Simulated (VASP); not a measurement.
# CeB2Rh2C (I4/mmm) in VASP: further runs

Runs on CeB2Rh2C. Level: LDA+U. Tasks: single point, relaxation of cell and atoms.

All numbers are computed with VASP 6.6.1; they aren't measurements. Logs are shortened: lines on timing, memory, paths and dates and some standing lists are left out, and cuts for length are marked.

## Step 1: The cell of the first run

Symmetry: I4/mmm, No. 139, tetragonal system. Conventional cell: a = 3.784 Å, b = 3.784 Å, c = 10.047 Å, α = 90.00°, β = 90.00°, γ = 90.00°. C (site symmetry 4/mmm) has 2 B at 1.49 Å within 2.0 Å. Rh (site symmetry -4m2) has 4 B at 2.15 Å and 4 Rh at 2.68 Å within 2.8 Å. Within 2.0 Å of B (site symmetry 4mm) lie 1 C at 1.49 Å. Ce (site symmetry 4/mmm) has 4 C at 2.68 Å and 10 B at 3.06 to 3.53 Å and 8 Rh at 3.14 Å within 3.6 Å.

## Step 2: Single point, LDA+U

Contents of INCAR:

```
SYSTEM = CeB2Rh2C
PREC = Accurate
ENCUT = 520
EDIFF = 1E-6
ISMEAR = 1
SIGMA = 0.005
LREAL = .False.
LASPH = .True.
NELM = 150
ALGO = Normal
ISIF = 2
LWAVE = .False.
LCHARG = .True.
LMAXMIX = 6
LDAU = .True.
LDAUTYPE = 2
LDAUL = -1 2 -1 -1
LDAUU = 0 1 0 0
LDAUJ = 0 0 0 0
LDAUPRINT = 1
GGA = CA
LELF = .True.
LVHAR = .True.
NBANDS = 35
```

Contents of KPOINTS:

```
regular mesh
0
Gamma
  5 5 5
  0 0 0
```

Contents of POSCAR:

```
CeB2Rh2C
1.0
    0.0000000000      3.7843457546      0.0000000000
    3.7843457546      0.0000000000      0.0000000000
    1.8921728773      1.8921728773     -5.0236256509
C Rh B Ce
1 2 2 1
Direct
    0.0000000000      0.0000000000      0.0000000000
    0.7500000000      0.2500000000      0.5000000000
    0.2500000000      0.7500000000      0.5000000000
    0.1484557336      0.1484557336      0.7030885328
    0.8515442664      0.8515442664      0.2969114672
    0.5000000000      0.5000000000      0.0000000000
```

Potentials or basis: VASP PAW LDA potentials, release 64 (C, Rh_pv, B, Ce).

Started as:

```bash
cat potpaw_LDA.64/C/POTCAR potpaw_LDA.64/Rh_pv/POTCAR potpaw_LDA.64/B/POTCAR potpaw_LDA.64/Ce/POTCAR > POTCAR
mpirun -np 1 vasp_std > vasp.out
```

OUTCAR:

```text
SYSTEM = CeB2Rh2C
   PREC = Accurate
   ENCUT = 520
   EDIFF = 1E-6
   ISMEAR = 1
   LREAL = .False.
   LASPH = .True.
   NELM = 150
   ISIF = 2
   GGA = CA

 ion  position               nearest neighbor table
   1  0.000  0.000  0.000-   4 1.49   5 1.49
   2  0.750  0.250  0.500-   5 2.15   4 2.15   5 2.15   4 2.15   3 2.68   3 2.68   3 2.68   3 2.68
                             6 3.14   6 3.14   6 3.14   6 3.14
   3  0.250  0.750  0.500-   5 2.15   4 2.15   5 2.15   4 2.15   2 2.68   2 2.68   2 2.68   2 2.68
                             6 3.14   6 3.14   6 3.14   6 3.14
   4  0.148  0.148  0.703-   1 1.49   3 2.15   2 2.15   2 2.15   3 2.15
   5  0.852  0.852  0.297-   1 1.49   2 2.15   3 2.15   2 2.15   3 2.15
   6  0.500  0.500  0.000-   3 3.14   2 3.14   2 3.14   3 3.14   2 3.14   3 3.14   3 3.14   2 3.14

  LATTYP: Found a body centered tetragonal cell.
 ALAT       =     3.7843457546
 C/A-ratio  =     2.6549506714

  Lattice vectors:

 A1 = (  -1.8921728773,   1.8921728773,   5.0236256509)
 A2 = (   1.8921728773,  -1.8921728773,   5.0236256509)
 A3 = (   1.8921728773,   1.8921728773,  -5.0236256509)

Analysis of symmetry for initial positions (statically):
=====================================================================
 Subroutine PRICEL returns:
 Original cell was already a primitive cell.

 Routine SETGRP: Setting up the symmetry group for a
 body centered tetragonal supercell.

 Subroutine GETGRP returns: Found 16 space group operations
 (whereof 16 operations were pure point group operations)
 out of a pool of 16 trial point group operations.

The static configuration has the point symmetry D_4h.

Analysis of symmetry for dynamics (positions and initial velocities):
=====================================================================
 Subroutine PRICEL returns:
 Original cell was already a primitive cell.

 Routine SETGRP: Setting up the symmetry group for a
 body centered tetragonal supercell.

 Subroutine GETGRP returns: Found 16 space group operations
 (whereof 16 operations were pure point group operations)
 out of a pool of 16 trial point group operations.

The dynamic configuration has the point symmetry D_4h.

 Subroutine INISYM returns: Found 16 space group operations
 (whereof 16 operations are pure point group operations),
 and found     1 'primitive' translations

----------------------------------------------------------------------------------------

                                     Primitive cell

  volume of cell :      71.9447

  direct lattice vectors                    reciprocal lattice vectors
     0.000000000  3.784345755  0.000000000     0.000000000  0.264246468  0.099529709
     3.784345755  0.000000000  0.000000000     0.264246468  0.000000000  0.099529709
     1.892172877  1.892172877 -5.023625651     0.000000000  0.000000000 -0.199059418

  length of vectors
     3.784345755  3.784345755  5.691875884     0.282369189  0.282369189  0.199059418

  position of ions in fractional coordinates (direct lattice)
     0.000000000  0.000000000  0.000000000
     0.750000000  0.250000000  0.500000000
     0.250000000  0.750000000  0.500000000
     0.148455734  0.148455734  0.703088533
     0.851544266  0.851544266  0.296911467
     0.500000000  0.500000000  0.000000000

  ion indices of the primitive-cell ions
   primitive index   ion index
                 1           1
                 2           2
[... 102 lines left out ...]
   LEPSILON=     F    determine dielectric tensor
   LRPA    =     F    only Hartree local field effects (RPA)
 non-spin polarized calculation
 Methfessel and Paxton  Order N= 1 SIGMA  =   0.01
  energy-cutoff  :      520.00
  volume of cell :       71.94
 maximum number of plane-waves:      1951
   NGX = 15   NGY = 15   NGZ = 21

atom =   2  type =  2  l = 2

 onsite density matrix

spin component  1

  0.6555 -0.0000  0.0000  0.0000  0.0000
 -0.0000  0.7599  0.0000  0.0000 -0.0000
  0.0000  0.0000  0.7449  0.0000  0.0000
  0.0000  0.0000  0.0000  0.7599 -0.0000
  0.0000 -0.0000  0.0000 -0.0000  0.7798

spin component  2

  0.6555 -0.0000  0.0000  0.0000  0.0000
 -0.0000  0.7599  0.0000  0.0000 -0.0000
  0.0000  0.0000  0.7449  0.0000  0.0000
  0.0000  0.0000  0.0000  0.7599 -0.0000
  0.0000 -0.0000  0.0000 -0.0000  0.7798

 occupancies and eigenvectors

  o =  0.6555  v =  1.0000  0.0000  0.0000  0.0000  0.0000  0.0000  0.0000  0.0000  0.0000  0.0000      0.0000  0.0000  0.0000  0.0000  0.0000  0.0000  0.0000  0.0000  0.0000  0.0000
  o =  0.6555  v =  0.0000  0.0000  0.0000  0.0000  0.0000  1.0000  0.0000  0.0000  0.0000  0.0000      0.0000  0.0000  0.0000  0.0000  0.0000  0.0000  0.0000  0.0000  0.0000  0.0000
  o =  0.7449  v =  0.0000  0.0000  1.0000 -0.0000 -0.0000  0.0000  0.0000  0.0000  0.0000  0.0000      0.0000  0.0000  0.0000  0.0000  0.0000  0.0000  0.0000  0.0000  0.0000  0.0000
  o =  0.7449  v =  0.0000  0.0000  0.0000  0.0000  0.0000  0.0000  0.0000  1.0000 -0.0000 -0.0000      0.0000  0.0000  0.0000  0.0000  0.0000  0.0000  0.0000  0.0000  0.0000  0.0000
  o =  0.7599  v =  0.0000 -0.0279  0.0000  0.9996  0.0000  0.0000  0.0000  0.0000  0.0000  0.0000      0.0000  0.0000  0.0000  0.0000  0.0000  0.0000  0.0000  0.0000  0.0000  0.0000
  o =  0.7599  v =  0.0000  0.0000  0.0000  0.0000  0.0000  0.0000 -0.0279  0.0000  0.9996  0.0000      0.0000  0.0000  0.0000  0.0000  0.0000  0.0000  0.0000  0.0000  0.0000  0.0000
  o =  0.7599  v =  0.0000  0.0000  0.0000  0.0000  0.0000  0.0000 -0.9996  0.0000 -0.0279 -0.0000      0.0000  0.0000  0.0000  0.0000  0.0000  0.0000  0.0000  0.0000  0.0000  0.0000
  o =  0.7599  v =  0.0000 -0.9996  0.0000 -0.0279 -0.0000  0.0000  0.0000  0.0000  0.0000  0.0000      0.0000  0.0000  0.0000  0.0000  0.0000  0.0000  0.0000  0.0000  0.0000  0.0000
  o =  0.7798  v =  0.0000  0.0000  0.0000  0.0000  0.0000  0.0000 -0.0000  0.0000 -0.0000  1.0000      0.0000  0.0000  0.0000  0.0000  0.0000  0.0000  0.0000  0.0000  0.0000  0.0000
  o =  0.7798  v =  0.0000 -0.0000  0.0000 -0.0000  1.0000  0.0000  0.0000  0.0000  0.0000  0.0000      0.0000  0.0000  0.0000  0.0000  0.0000  0.0000  0.0000  0.0000  0.0000  0.0000

atom =   3  type =  2  l = 2

 onsite density matrix

spin component  1

  0.6555 -0.0000  0.0000  0.0000  0.0000
 -0.0000  0.7599  0.0000  0.0000 -0.0000
  0.0000  0.0000  0.7449 -0.0000  0.0000
  0.0000  0.0000 -0.0000  0.7599 -0.0000
  0.0000 -0.0000  0.0000 -0.0000  0.7798

spin component  2

  0.6555 -0.0000  0.0000  0.0000  0.0000
 -0.0000  0.7599  0.0000  0.0000 -0.0000
  0.0000  0.0000  0.7449 -0.0000  0.0000
  0.0000  0.0000 -0.0000  0.7599 -0.0000
  0.0000 -0.0000  0.0000 -0.0000  0.7798

 occupancies and eigenvectors

  o =  0.6555  v =  1.0000  0.0000  0.0000  0.0000  0.0000  0.0000  0.0000  0.0000  0.0000  0.0000      0.0000  0.0000  0.0000  0.0000  0.0000  0.0000  0.0000  0.0000  0.0000  0.0000
  o =  0.6555  v =  0.0000  0.0000  0.0000  0.0000  0.0000  1.0000  0.0000  0.0000  0.0000  0.0000      0.0000  0.0000  0.0000  0.0000  0.0000  0.0000  0.0000  0.0000  0.0000  0.0000
  o =  0.7449  v =  0.0000  0.0000 -1.0000 -0.0000  0.0000  0.0000  0.0000  0.0000  0.0000  0.0000      0.0000  0.0000  0.0000  0.0000  0.0000  0.0000  0.0000  0.0000  0.0000  0.0000
  o =  0.7449  v =  0.0000  0.0000  0.0000  0.0000  0.0000  0.0000  0.0000 -1.0000 -0.0000  0.0000      0.0000  0.0000  0.0000  0.0000  0.0000  0.0000  0.0000  0.0000  0.0000  0.0000
  o =  0.7599  v =  0.0000 -0.9987 -0.0000  0.0512 -0.0000  0.0000  0.0000  0.0000  0.0000  0.0000      0.0000  0.0000  0.0000  0.0000  0.0000  0.0000  0.0000  0.0000  0.0000  0.0000
  o =  0.7599  v =  0.0000  0.0000  0.0000  0.0000  0.0000  0.0000 -0.9987 -0.0000  0.0512 -0.0000      0.0000  0.0000  0.0000  0.0000  0.0000  0.0000  0.0000  0.0000  0.0000  0.0000
  o =  0.7599  v =  0.0000  0.0512 -0.0000  0.9987  0.0000  0.0000  0.0000  0.0000  0.0000  0.0000      0.0000  0.0000  0.0000  0.0000  0.0000  0.0000  0.0000  0.0000  0.0000  0.0000
  o =  0.7599  v =  0.0000  0.0000  0.0000  0.0000  0.0000  0.0000  0.0512 -0.0000  0.9987  0.0000      0.0000  0.0000  0.0000  0.0000  0.0000  0.0000  0.0000  0.0000  0.0000  0.0000
  o =  0.7798  v =  0.0000  0.0000  0.0000  0.0000  0.0000  0.0000  0.0000 -0.0000  0.0000 -1.0000      0.0000  0.0000  0.0000  0.0000  0.0000  0.0000  0.0000  0.0000  0.0000  0.0000
  o =  0.7798  v =  0.0000  0.0000 -0.0000  0.0000 -1.0000  0.0000  0.0000  0.0000  0.0000  0.0000      0.0000  0.0000  0.0000  0.0000  0.0000  0.0000  0.0000  0.0000  0.0000  0.0000

 number of electron      51.9999997 magnetization

 Free energy of the ion-electron system (eV)
  ---------------------------------------------------
  ext. energy  EPLUGINS =         0.00000000
  ---------------------------------------------------
  free energy    TOTEN  =       -51.07273679 eV

  energy without entropy =      -51.07272379  energy(sigma->0) =      -51.07273246

 E-fermi :   9.6155     XC(G=0): -12.9292

 val. band max:        9.6112904367   @ k =   0.4000   0.4000   0.0000
 cond. band min:       9.6171263418   @ k =   0.0000   0.0000   0.2000
 fundamental gap:      0.0058359051
 Fermi energy:         9.6155431131

 k-point     1 :       0.0000    0.0000    0.0000
  band No.  band energies     occupation
      1     -36.5338      2.00000
      2     -36.5338      2.00000
      3     -36.2412      2.00000
      4     -36.1443      2.00000
      5     -36.1439      2.00000
      6     -36.1439      2.00000
[... 673 lines left out ...]
     34      11.7749      0.00000
     35      12.0756      0.00000

------------------------ aborting loop because EDIFF is reached ----------------------------------------

  FORCE on cell =-STRESS in cart. coord.  units (eV):
  Direction    XX          YY          ZZ          XY          YZ          ZX
  --------------------------------------------------------------------------------------
  -------------------------------------------------------------------------------------
  Total       -0.2594261     -0.2594261     -0.2483194      0.0000000     -0.0000000      0.0000000
  in kB       -5.7773055     -5.7773055     -5.5299644      0.0000000     -0.0000000      0.0000000
  external PRESSURE =      -5.6948585 kB  Pullay stress =       0.0000000 kB

 VOLUME and BASIS-vectors are now :
 -----------------------------------------------------------------------------
  energy-cutoff  :      520.00
  volume of cell :       71.94
      direct lattice vectors                 reciprocal lattice vectors
     0.000000000  3.784345755  0.000000000     0.000000000  0.264246468  0.099529709
     3.784345755  0.000000000  0.000000000     0.264246468  0.000000000  0.099529709
     1.892172877  1.892172877 -5.023625651     0.000000000  0.000000000 -0.199059418

 POSITION                                       TOTAL-FORCE (eV/Angst)
 -----------------------------------------------------------------------------------
      0.00000      0.00000      0.00000         0.000000      0.000000      0.000000
      1.89217      3.78435     -2.51181        -0.000000     -0.000000      0.000000
      3.78435      1.89217     -2.51181         0.000000      0.000000      0.000000
      1.89217      1.89217     -3.53205         0.000000      0.000000      0.069777
      3.78435      3.78435     -1.49157        -0.000000     -0.000000     -0.069777
      1.89217      1.89217      0.00000         0.000000      0.000000      0.000000
 -----------------------------------------------------------------------------------
    total drift:                                0.000000      0.000000     -0.000000

  FREE ENERGIE OF THE ION-ELECTRON SYSTEM (eV)
  ---------------------------------------------------
  free  energy   TOTEN  =       -51.0727367941 eV

  energy  without entropy=      -51.0727237857  energy(sigma->0) =      -51.07273246
```

Wall time 3.2 min (1 thread of Intel Xeon Platinum 8259CL at 2.50GHz (Skylake/Cascade Lake), shared host); peak memory 0.19 GiB.

What came out:

| Item | Value |
| --- | --- |
| Free energy | -51.0727 eV |
| Pressure | -0.6 GPa |
| Largest force | 0.070 eV/Å |
| Band gap on the k mesh | zero (bands 26 and 27 overlap by 0.63 eV) |

Forces in eV/Å, atoms in the order of the input:
```
C    0.000  0.000  0.000
Rh   0.000  0.000  0.000
Rh   0.000  0.000  0.000
B    0.000  0.000  0.070
B    0.000  0.000 -0.070
Ce   0.000  0.000  0.000
```

Levels at points of the mesh, in eV from the Fermi level:
```
           k point  band 23  band 24  band 25  band 26  band 27  band 28  band 29  band 30
(0.00, 0.00, 0.00)    -1.25    -0.45    -0.29    -0.29    -0.28     0.42     0.46     0.55
```

Eigenvalues of the final occupation matrices:
```tsv
site	spin	trace	eigenvalues
site 2 d	1	3.70	0.66 0.74 0.76 0.76 0.78
site 2 d	2	3.70	0.66 0.74 0.76 0.76 0.78
site 3 d	1	3.70	0.66 0.74 0.76 0.76 0.78
site 3 d	2	3.70	0.66 0.74 0.76 0.76 0.78
```

Caveat: spin-orbit coupling is left out, which moves the levels of the heavy elements; U without spin polarisation on a metal has little footing.

(Continued in part 2 of 2.)
